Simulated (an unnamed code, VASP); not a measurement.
# Cross-check of Sn between VASP and the unnamed code

Wanted: the spread between two codes on one cell, functional and k mesh. Of the first pair: The structure shown is the start of the unnamed-code relaxation below; VASP solves that cell, so the two are compared at the walk's first step.

Program: the unnamed code. Level of theory: plane waves, with VASP 6.6.1 beside it; LDA. Results are calculated unless marked as measured.

## (1) The starting structure

Symmetry: R-3m, No. 166, trigonal system. Conventional cell: a = 4.394 Å, b = 4.394 Å, c = 11.431 Å, α = 90.00°, β = 90.00°, γ = 120.00°. Nearest to Sn lie 4 Sn at 2.73 to 2.79 Å.

Structure file:

```cif
data_structure
_symmetry_space_group_name_H-M 'R-3m:H'
_symmetry_Int_Tables_number 166
_cell_length_a 4.3943
_cell_length_b 4.3943
_cell_length_c 11.4307
_cell_angle_alpha 90.000
_cell_angle_beta 90.000
_cell_angle_gamma 120.000
_cell_volume 191.16
loop_
_atom_site_label
_atom_site_type_symbol
_atom_site_symmetry_multiplicity
_atom_site_Wyckoff_symbol
_atom_site_fract_x
_atom_site_fract_y
_atom_site_fract_z
_atom_site_occupancy
Sn1 Sn 6 c 0.66667 0.33333 0.21125 1
```

## (2) the unnamed code: relaxation, LDA

The unnamed code runs on its PAW soft_1 files.

The two programs are compared at the cell with which this relaxation starts, whose forces are those of its first step.

File input.yaml:

```yaml
crystal:
  lattice:
    - [0.1283290244, 3.235589617, 3.235589617]
    - [3.235589617, 0.1283290244, 3.235589617]
    - [3.235589617, 3.235589617, 0.1283290244]
  atoms:
    - { symbol: Sn, position: [0.502915327, 0.502915327, 0.502915327] }
    - { symbol: Sn, position: [0.747084673, 0.747084673, 0.747084673] }
  conventional_axes: [[-1, 1, 0], [0, -1, 1], [1, 1, 1]]
kpoints:
  mp_grid: { grid: [12, 12, 12] }
hamiltonian:
  xc: lda
  pseudopotentials: { kind: paw, paw: { folder: soft_1 }, xc_functional: pbe }
scf:
  occupations: { method: methfessel_paxton, width: 0.2 }
output:
  forces: true
  stress: true
  eigenvalues: true
relax:
  adjacent_minimum: "off"
  f_tol: 0.001
  max_steps: 60
  cell: { stress_tol: 0.01, fix: [a, b, gamma] }
```

Command:

```
$ dft run input.yaml --threads 4 --pin off --max-ram 10240MiB --backend cpu --events-out ev --progress --plain --runs-dir out
```

Numbers of over 12 decimals in the logs are rounded to 6 here.

The program printed:

```text
Engine: dft, x86_64-unknown-linux-gnu
Pseudopotentials: kind: paw
Pseudopotential: Sn, paw, valence charge 14, recommended cutoff 420 eV (normal), soft_1/Sn.paw
Functional definition: SPW92
  exchange = slater_x
  correlation = pw_c
Crystal: 2 atoms, lattice volume = 63.719 Å³
Basis set: ecut = 420 eV, 1267 PW (Γ)
Bands: 18, of which v1, the nominal top of the filled ones, is band 14 counted from 1 (13 counted from 0)
Symmetry: 12 space group operations
Space group: R-3m (ITA 166), of the structure as read, at distance tolerance 4.0e-5 Å
k-points: 189 of 1728
Non-local potential: Sn, projectors of the file, l = 0: 2, l = 1: 2, l = 2: 2, l = 3: 1
PAW form: soft (Blöchl's): semilocal exchange-correlation on the pseudo side does not see the compensation charge
PAW frozen core: Sn, regenerated for the run's functional, and the local potential with it (the file was generated under x = pbe(κ = 0.804, μ = 0.219515), c = pbe(β = 0.066725))
PAW one-centre angular grid: Sn, 590 points (default); XC on 64 Gauss nodes
Initial density: superposition of atomic densities (chi_scale 0.1, normalization cell)
Initial wavefunctions: pseudopotential atomic-orbital guess
Functional: x = slater, c = lda
SCF iter   1: F=—  HF=-11759.224750 eV  |F-HF|=—  |Δ(HF+E_count)|=         —  Δρ=2.46e-2  dr2=4.27e-1  ethr=3.10e-3  ⟨swp⟩=5.7  Hψ=17718  notcnv=0
preconditioner: auto → Kerker (q_TF=auto, 2.379 Å⁻¹)  [metal: Δε(μ)=0.038 eV  Ē_g=20.203 eV  σ=0.200 eV  W_gap=0.16  n_scr=14 (ndim 8)  ℏωp=24.6 eV  f_vac=0.000  D(μ)=0.13/eV (n_scr^D=0)]
SCF iter   2: F=—  HF=-11759.139037 eV  |F-HF|=—  |Δ(HF+E_count)|=   8.57e-2  S|Δr|=    0.00e0  Δρ=1.56e-2  dr2=2.00e-1  ethr=1.53e-3  ⟨swp⟩=1.0  Hψ=4922  notcnv=0
SCF iter   3: F=—  HF=-11759.082494 eV  |F-HF|=—  |Δ(HF+E_count)|=   5.65e-2  S|Δr|=    0.00e0  Δρ=3.32e-3  dr2=1.82e-2  ethr=7.15e-4  ⟨swp⟩=1.9  Hψ=4010  notcnv=0
SCF iter   4: F=—  HF=-11759.079518 eV  |F-HF|=—  |Δ(HF+E_count)|=   2.98e-3  S|Δr|=    0.00e0  Δρ=1.63e-3  dr2=3.20e-3  ethr=6.51e-5  ⟨swp⟩=2.0  Hψ=4271  notcnv=0
SCF iter   5: F=—  HF=-11759.079521 eV  |F-HF|=—  |Δ(HF+E_count)|=   3.83e-6  S|Δr|=    0.00e0  Δρ=2.39e-4  dr2=3.69e-5  ethr=1.14e-5  ⟨swp⟩=2.1  Hψ=4290  notcnv=0
SCF iter   6: F=—  HF=-11759.079547 eV  |F-HF|=—  |Δ(HF+E_count)|=   2.57e-5  S|Δr|=    0.00e0  Δρ=5.39e-5  dr2=2.09e-6  ethr=1.32e-7  ⟨swp⟩=3.0  Hψ=6210  notcnv=0
SCF iter   7: F=—  HF=-11759.079549 eV  |F-HF|=—  |Δ(HF+E_count)|=   1.52e-6  S|Δr|=    0.00e0  Δρ=1.64e-5  dr2=2.78e-7  ethr=7.46e-9  ⟨swp⟩=2.6  Hψ=5183  notcnv=0
SCF iter   8: F=-11759.079549 eV  HF=-11759.079549 eV  |F-HF|=1.01e-8  |Δ(HF+E_count)|=   6.86e-8  S|Δr|=    0.00e0  Δρ=7.03e-6  dr2=4.29e-8  ethr=3.57e-10  ⟨swp⟩=7.0  Hψ=17202  notcnv=0
SCF 1 converged in 8 iterations: F = -11759.079549 eV  dr2 = 4.29e-8
  greatest PAW one-centre occupation: 0.991 electrons in one spin orbital (limit 2), on the Sn atom at site 1 (counted from 0), in its partial waves of l = 2
relax step   1: F+E_penalty+E_count = -11759.07954875 eV  Δ(F+E_penalty+E_count) = +0.000e0 eV  max|allowed force component| = 7.618e-2 eV/Å  Δτ_max = 0.0000 Å  P = +3.282 GPa  Ω = 63.719 Å³  fix = [a, b, gamma]  reactions: a +4.774, b +4.774 GPa  (8 SCF iters, dr2 threshold 1.00e-7 eV, accepted)
[...]
relax step   3: F+E_penalty+E_count = -11759.08129196 eV  Δ(F+E_penalty+E_count) = -1.743e-3 eV  max|allowed force component| = 5.004e-3 eV/Å  Δτ_max = 0.0095 Å  P = +2.962 GPa  Ω = 64.013 Å³  energy of the carried Pulay correction = -1.465e-5 eV  fix = [a, b, gamma]  reactions: a +4.367, b +4.367 GPa  (7 SCF iters, accepted)
[...]
relax step   4: F+E_penalty+E_count = -11759.08133211 eV  Δ(F+E_penalty+E_count) = -4.015e-5 eV  max|allowed force component| = 4.785e-3 eV/Å  Δτ_max = 0.0013 Å  P = +2.821 GPa  Ω = 64.167 Å³  energy of the carried Pulay correction = -2.230e-5 eV  fix = [a, b, gamma]  reactions: a +4.280, b +4.280 GPa  (4 SCF iters, dr2 threshold 5.80e-8 eV, accepted)
[...]
relax step   5: F+E_penalty+E_count = -11759.08134947 eV  Δ(F+E_penalty+E_count) = -1.736e-5 eV  max|allowed force component| = 2.241e-5 eV/Å  Δτ_max = 0.0001 Å  P = +2.859 GPa  Ω = 64.122 Å³  energy of the carried Pulay correction = -2.005e-5 eV  fix = [a, b, gamma]  reactions: a +4.290, b +4.290 GPa  (3 SCF iters, dr2 threshold 2.40e-8 eV, accepted)
[...]
relax step   6: F+E_penalty+E_count = -11759.08136992 eV  Δ(F+E_penalty+E_count) = -2.045e-5 eV  max|allowed force component| = 1.822e-5 eV/Å  Δτ_max = 0.0000 Å  P = +2.859 GPa  Ω = 64.122 Å³  fix = [a, b, gamma]  reactions: a +4.290, b +4.290 GPa  stress off target by 1.87e-3 GPa on what of the cell is left free  SCF on the basis re-selected at this cell (its energy is not comparable with the rows above)  (5 SCF iters)
basis re-selected at this cell: Δ(F+E_penalty+E_count) = -2.045e-5 eV, ΔP = +0.000 GPa vs the last step (what re-selecting the basis moved, of the pressure what is left beyond the Pulay correction that the steps carried, after the strain that the cell walked since its last selection, with what the two solves' SCF thresholds leave and, on support functions, any second-order correction that the steps lacked; it is no m [...]
SCF converged after 5 iterations
Stability not checked: this state was not tested for a lower state beside it, because cold or Methfessel-Paxton smearing, or corrected tetrahedra, fill the levels in a way that the test cannot read (fill_not_monotonic; see scf.lower_state_search)
Free energy (F): -11759.081370 eV
Harris-Foulkes:  -11759.081370 eV  (|F-HF|=5.46e-12)
Internal energy: -11759.082146 eV  (E = F + TS)
E sigma→0 (E₀):  -11759.081564 eV
Entropy (-TS):   0.000776 eV (0.388 meV/atom)
Fermi energy:    8.458408 eV
--- Per-component energies (eV) ---
  E_band       = -234.747697
  E_kinetic    = 340.861023
  E_local      = -2547.679384  (includes V_loc(G=0)·N_el)
  E_nonlocal   = 299.332148
  E_hartree    = 1244.241270
  E_xc         = -250.825716
  E_vxc        = -163.367372  (∫ρ·V_xc dr)
  E_paw        = -8451.562124  (= ΣΔE_a)
  E_vpaw       = -652.377195  (= ΣTr[D̂ρ^β])
  E_aug_tail   = 0.000551  (compensation charges beyond the density's cutoff)
  E_ewald      = -2394.299695
  E_core_change = 0.849782  (= ΣΔE_core)
  E_smearing   = 0.000776  (= −TS)
  E_closure    = 0.000000  (closes the sum)
  Σ components = -11759.081370   (vs F -11759.081370, Δ=0.00e0)
--- Forces (eV/Å), atoms counted from 1 ---
  atom   1  Sn    -0.00001822    -0.00001822    -0.00001822
  atom   2  Sn     0.00001822     0.00001822     0.00001822
  max |Σ_I F_I| component: 1.85e-17 eV/Å
--- Stress (GPa, compression-positive) ---
        2.859444      -1.430659      -1.430659
       -1.430659       2.859444      -1.430659
       -1.430659      -1.430659       2.859444
  P = ⅓ Tr σ = 2.8594 GPa (28.594 kbar)
--- Band table (eV; the first three rows and the last of 189) ---
  k-point 0: bands = [... 10 lower, -2.7125, 7.8049, 8.0088, 8.7135, 8.7135, 10.4727, 10.7000, 10.7000]
  k-point 1: bands = [... 10 lower, -2.6380, 6.9490, 7.9787, 8.5349, 8.8402, 10.6482, 10.9016, 11.0818]
  k-point 2: bands = [... 10 lower, -2.4172, 5.6524, 7.6456, 8.1675, 8.8088, 10.9173, 11.2889, 12.0744]
  k-point 188: bands = [... 10 lower, -1.1842, 1.6434, 7.4963, 7.4963, 9.0338, 11.9024, 11.9024, 14.1796]
--- Relaxed structure (5 steps of the walk, 4 accepted, 1 SCFs on fresh bases) ---
  F+E_penalty+E_count = -11759.08136992 eV   max|allowed force component| = 1.822e-5 eV/Å   (the final SCF, on the basis selected at the relaxed cell)
  cell:  # Å, volume = 64.1218 Å³
    - [0.142246, 3.249507, 3.249507]
    - [3.249507, 0.142246, 3.249507]
    - [3.249507, 3.249507, 0.142246]
  atoms:
    - { symbol: Sn, position: [0.503866, 0.503866, 0.503866] }
    - { symbol: Sn, position: [0.746134, 0.746134, 0.746134] }
```

Run time: 37 s. Hardware: 4 threads of Intel Xeon at 2.50GHz (Skylake/Cascade Lake), shared host; peak memory 0.52 GiB.

In the SCF lines HF is the Harris–Foulkes energy and dr2 the Hartree energy of the density residual, in eV; the loop may stop once dr2 is under the threshold and the program's other checks hold. Hψ counts applications of the Hamiltonian.

## (3) VASP: single point, LDA, start cell, pair 1

The same cell, functional (in two slightly different forms), mesh and smearing now go to VASP, with its own data sets.

Lines of VASP's logs that name or quote its potential files are left out.

File INCAR:

```
SYSTEM = Sn
PREC = Accurate
ENCUT = 400
EDIFF = 1E-06
NELM = 120
ISMEAR = 1
SIGMA = 0.2
LREAL = .FALSE.
ALGO = Normal
GGA = CA
NBANDS = 20
LORBIT = 11
LWAVE = .FALSE.
LCHARG = .FALSE.
ISIF = 2
LASPH = .TRUE.
GGA_COMPAT = .FALSE.
KPAR = 2
```

File POSCAR:

```
Sn
1.0
    0.1283290000      3.2355900000      3.2355900000
    3.2355900000      0.1283290000      3.2355900000
    3.2355900000      3.2355900000      0.1283290000
Sn
2
Direct
    0.5029152926      0.5029152926      0.5029152926
    0.7470845180      0.7470845180      0.7470845180
```

File KPOINTS:

```
Automatic mesh
0
Gamma
12 12 12
0 0 0
```

PAW data sets: Sn_d (LDA family, release 64).

Command:

```
$ mpirun -np 2 vasp_std
```

The program printed:

```text
[banner, memory and clock lines left out]
running    2 mpi-ranks, on    1 nodes
 distrk:  each k-point on    1 cores,    2 groups
 distr:  one band on    1 cores,    1 groups

 POSCAR found type information on POSCAR Sn
 POSCAR found :  1 types and       2 ions
 LDA part: xc-table for (Slater(with rela. corr.)+CA(PZ))
 , standard interpolation
 POSCAR, INCAR and KPOINTS ok, starting setup
 FFT: planning ... GRIDC
 FFT: planning ... GRID_SOFT
 FFT: planning ... GRID
 WAVECAR not read
 entering main loop
       N       E                     dE             d eps       ncg     rms          rms(c)
DAV:   1     0.209637922405E+03    0.20964E+03   -0.13278E+04  7632   0.182E+03
DAV:   2     0.129394285076E+02   -0.19670E+03   -0.19316E+03  7580   0.406E+02
DAV:   3    -0.834848029601E+01   -0.21288E+02   -0.21163E+02  8696   0.137E+02
DAV:   4    -0.900100389061E+01   -0.65252E+00   -0.65226E+00  8568   0.274E+01
DAV:   5    -0.902259516182E+01   -0.21591E-01   -0.21591E-01 10312   0.476E+00    0.365E+00
DAV:   6    -0.891876374786E+01    0.10383E+00   -0.49211E-02  8804   0.233E+00    0.206E+00
DAV:   7    -0.886955340001E+01    0.49210E-01   -0.78621E-02  8356   0.244E+00    0.162E-01
DAV:   8    -0.887012636914E+01   -0.57297E-03   -0.68561E-03  8684   0.888E-01    0.569E-02
DAV:   9    -0.887019023124E+01   -0.63862E-04   -0.31976E-04 10240   0.143E-01    0.262E-02
DAV:  10    -0.887019331006E+01   -0.30788E-05   -0.19257E-05  8540   0.339E-02    0.443E-03
DAV:  11    -0.887019295903E+01    0.35103E-06   -0.22817E-06  7024   0.107E-02
   1 F= -.88701930E+01 E0= -.88702865E+01  d E =0.280755E-03
```

From OUTCAR (step 3):

```text
ion  position               nearest neighbor table
   1  0.503  0.503  0.503-   2 2.73   2 2.73   2 2.73   2 2.79
   2  0.747  0.747  0.747-   1 2.73   1 2.73   1 2.73   1 2.79

  LATTYP: Found a trigonal (rhomboedric) cell.
 ALAT       =     4.5776144036
 COS(alpha) =     0.5392375761

 Subroutine GETGRP returns: Found 12 space group operations
 (whereof  6 operations were pure point group operations)

The static configuration has the point symmetry C_3v.
 The point group associated with its full space group is D_3d.

 Found    189 irreducible k-points:

   k-points           NKPTS =    189   k-points in BZ     NKDIM =    189   number of bands    NBANDS=     20

   dimension x,y,z NGX =    30 NGY =   30 NGZ =   30
   dimension x,y,z NGXF=    60 NGYF=   60 NGZF=   60

   ENCUT  =  400.0 eV  29.40 Ry    5.42 a.u.   7.46  7.46  7.46*2*pi/ulx,y,z

   NELECT =      28.0000    total number of electrons

 k-points in reciprocal lattice and weights: Automatic mesh
   0.00000000  0.00000000  0.00000000       0.001
   0.08333333 -0.00000000 -0.00000000       0.003
   0.16666667  0.00000000  0.00000000       0.003
   0.25000000 -0.00000000 -0.00000000       0.003
   0.33333333  0.00000000  0.00000000       0.003
   0.41666667  0.00000000  0.00000000       0.003
   0.50000000 -0.00000000 -0.00000000       0.002
   0.08333333  0.08333333 -0.00000000       0.003
   0.16666667  0.08333333 -0.00000000       0.007
[...]
-0.41666667  0.50000000  0.41666667       0.003
   0.50000000  0.50000000  0.50000000       0.001

 average (electrostatic) potential at core
       1-100.7209       2-100.7209

 E-fermi :   6.1887

 k-point     1 :       0.0000    0.0000    0.0000
  band No.  band energies     occupation
    ...
      9     -15.1567      2.00000
     10     -15.1567      2.00000
     11      -4.9945      2.00000
     12       5.6875      2.00225
     13       5.8525      2.03878
     14       6.4117     -0.06663
     15       6.4117     -0.06663
     16       8.1708     -0.00000
     17       8.4529     -0.00000
     18       8.4529     -0.00000
    ...

 k-point     2 :       0.0833   -0.0000   -0.0000
  band No.  band energies     occupation
    ...
     10     -15.1406      2.00000
     11      -4.9195      2.00000
     12       4.7541      2.00000
     13       5.7881      2.01582
     14       6.2339      0.62800
     15       6.6426     -0.00610
     16       8.3818     -0.00000
     17       8.6576     -0.00000
     18       8.8088     -0.00000
     19      11.5547      0.00000
    ...

 k-point     3 :       0.1667    0.0000    0.0000
  band No.  band energies     occupation
    ...
     10     -15.1251      2.00000
     11      -4.6973      2.00000
     12       3.4157      2.00000
     13       5.4475      2.00000
     14       5.8667      2.04523
     15       6.6270     -0.00820
     16       8.6736     -0.00000
     17       9.0564     -0.00000
     18       9.8129     -0.00000
     19      12.3355      0.00000
    ...

  Total        1.3222964      1.3222964      1.3222964     -0.5963393     -0.5963393     -0.5963393
  in kB       33.2485191     33.2485191     33.2485191    -14.9946697    -14.9946697    -14.9946697
  external PRESSURE =      33.2485191 kB  Pullay stress =       0.0000000 kB

  energy-cutoff  :      400.00
  volume of cell :       63.72
      direct lattice vectors                 reciprocal lattice vectors
     0.128329000  3.235590000  3.235590000    -0.164042421  0.157784423  0.157784423
     3.235590000  0.128329000  3.235590000     0.157784423 -0.164042421  0.157784423
     3.235590000  3.235590000  0.128329000     0.157784423  0.157784423 -0.164042421

 POSITION                                       TOTAL-FORCE (eV/Angst)
 -----------------------------------------------------------------------------------
      3.31899      3.31899      3.31899         0.076845      0.076845      0.076845
      4.93039      4.93039      4.93039        -0.076845     -0.076845     -0.076845
 -----------------------------------------------------------------------------------
    total drift:                                0.000000      0.000000      0.000000

  FREE ENERGIE OF THE ION-ELECTRON SYSTEM (eV)
  ---------------------------------------------------
  free  energy   TOTEN  =        -8.8701929590 eV

  energy  without entropy=       -8.8704737141  energy(sigma->0) =       -8.87028654

 total charge
# of ion       s       p       d       tot
------------------------------------------
    1        1.171   1.288   9.976  12.436
    2        1.171   1.288   9.976  12.436
--------------------------------------------------
tot          2.343   2.577  19.953  24.872

[... 3 further parts left out ...]
```

The run ends at a pressure of 3.32 GPa, with forces up to 0.13 eV/Å.

## (4) Differences

Known differences besides the potentials themselves: the two LDA forms differ slightly; the cutoff is 420 eV in the unnamed code and 400 eV in VASP; VASP's log shows a relativistic correction to its local exchange, the unnamed code's none. Total energies have different zeros and are not compared.

Forces (eV/Å; atoms numbered as in POSCAR):

| atom | unnamed code x, y, z | VASP x, y, z |
| --- | --- | --- |
| Sn1 | 0.076, 0.076, 0.076 | 0.077, 0.077, 0.077 |
| Sn2 | -0.076, -0.076, -0.076 | -0.077, -0.077, -0.077 |

The forces differ by 0.7 meV/Å r.m.s., which is 0.9 % of the r.m.s. force of 0.077 eV/Å (both taken over all components).

## (5) the unnamed code: relaxation, LDA

This run makes the geometry at which the two programs are then compared. The cell compared in this pair holds 64.12 Å³, against 63.72 Å³ for the pair before.

The structure compared here is the end of the unnamed-code relaxation.

This is the run of step 2 again, met here at its other cell.

## (6) VASP: single point, LDA, cell relaxed in part, pair 2

The same cell, functional (in two slightly different forms), mesh and smearing now go to VASP, with its own data sets.

Edit INCAR of step 3 so:

```diff
@@ -2,3 +2,3 @@
 PREC = Accurate
-ENCUT = 400
+ENCUT = 500
 EDIFF = 1E-06
```

File POSCAR:

```
Sn
1.0
    0.1422460462      3.2495066388      3.2495066388
    3.2495066388      0.1422460462      3.2495066388
    3.2495066388      3.2495066388      0.1422460462
Sn
2
Direct
    0.5038662690      0.5038662690      0.5038662690
    0.7461337310      0.7461337310      0.7461337310
```

KPOINTS is that of step 3.

Command:

```
$ mpirun -np 2 vasp_std
```

The program printed:

```text
[... set-up lines as in an earlier step ...]
 entering main loop
       N       E                     dE             d eps       ncg     rms          rms(c)
DAV:   1     0.224734496202E+03    0.22473E+03   -0.14766E+04  7616   0.205E+03
DAV:   2     0.149819232585E+02   -0.20975E+03   -0.20592E+03  7564   0.448E+02
DAV:   3    -0.824706413213E+01   -0.23229E+02   -0.23068E+02  8652   0.144E+02
DAV:   4    -0.899658473500E+01   -0.74952E+00   -0.74913E+00  8576   0.293E+01
[...]
DAV:   9    -0.887236201563E+01   -0.67782E-04   -0.33834E-04 10140   0.145E-01    0.275E-02
DAV:  10    -0.887236538851E+01   -0.33729E-05   -0.20248E-05  8628   0.346E-02    0.465E-03
DAV:  11    -0.887236514101E+01    0.24751E-06   -0.24308E-06  6952   0.105E-02
   1 F= -.88723651E+01 E0= -.88726032E+01  d E =0.714074E-03
```

(Continued in part 2 of 2.)

[Lines on the potential files, build, host, timing and source positions are cut from VASP's logs without a mark.]

[Logs are printed without paths, hosts, clocks, repeated set-up lines and the standing remarks that a program may print on its own settings, such as how far it seeks lower states.]

[Hosts, paths, dates, database ids (printed as entryN), source tags and the programs' standing remarks are cut or masked in the printed files.]

[VASP runs that did not converge can be left out without a line of their own.]
